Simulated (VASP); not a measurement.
Here is a VASP 6.6.1 calculation.

Contents of INCAR:

```
ALGO = Normal
EDIFF = 1E-6
ENCUT = 520
GGA = PS
ISIF = 2
ISMEAR = -1
LASPH = T
LCHARG = T
LELF = T
LREAL = F
LVHAR = T
LWAVE = F
NBANDS = 30
NELM = 100
PREC = Accurate
SIGMA = 0.1
```

The input KPOINTS:

```
k-points
0
Gamma
  5 5 5
```

File POSCAR:

```
Li3Au
1.0
    0.0000000000      3.1510000000      3.1510000000
    3.1510000000      0.0000000000      3.1510000000
    6.8793502692      6.8793502692     -0.5773502692
Li Au
6 2
Direct
    0.2600681540      0.2600681540      0.1098977690
    0.7802044620      0.7802044620      0.3296933070
    0.5201363080      0.5201363080      0.2197955380
    0.3003407700      0.3003407700      0.5494888450
    0.8204770780      0.8204770780      0.7692843830
    0.5604089240      0.5604089240      0.6593866140
    0.0000000000      0.0000000000      0.0000000000
    0.0402726160      0.0402726160      0.4395910760
```

Potentials or basis: VASP PAW PBE potentials, release 64 (Li_sv, Au).

Run with:

```console
$ cat potpaw_PBE.64/Li_sv/POTCAR potpaw_PBE.64/Au/POTCAR > POTCAR
$ mpirun -np 1 vasp_std > vasp.out
```

(1) What does it give for the largest force?

(2) Estimate the band gap on the k mesh.

## Answers

(1) 0.745 eV/Å.

(2) none (metal or under the smearing width).

Caveat: the PAW data sets were made with another functional, which shifts forces and pressure a little.

Run time: the PBEsol single point behind this (8 atoms in its input) took 1.7 min (wall time) on one MPI rank of Intel Xeon Platinum 8175M (Skylake/Cascade Lake). The host was shared, so the time is rough.
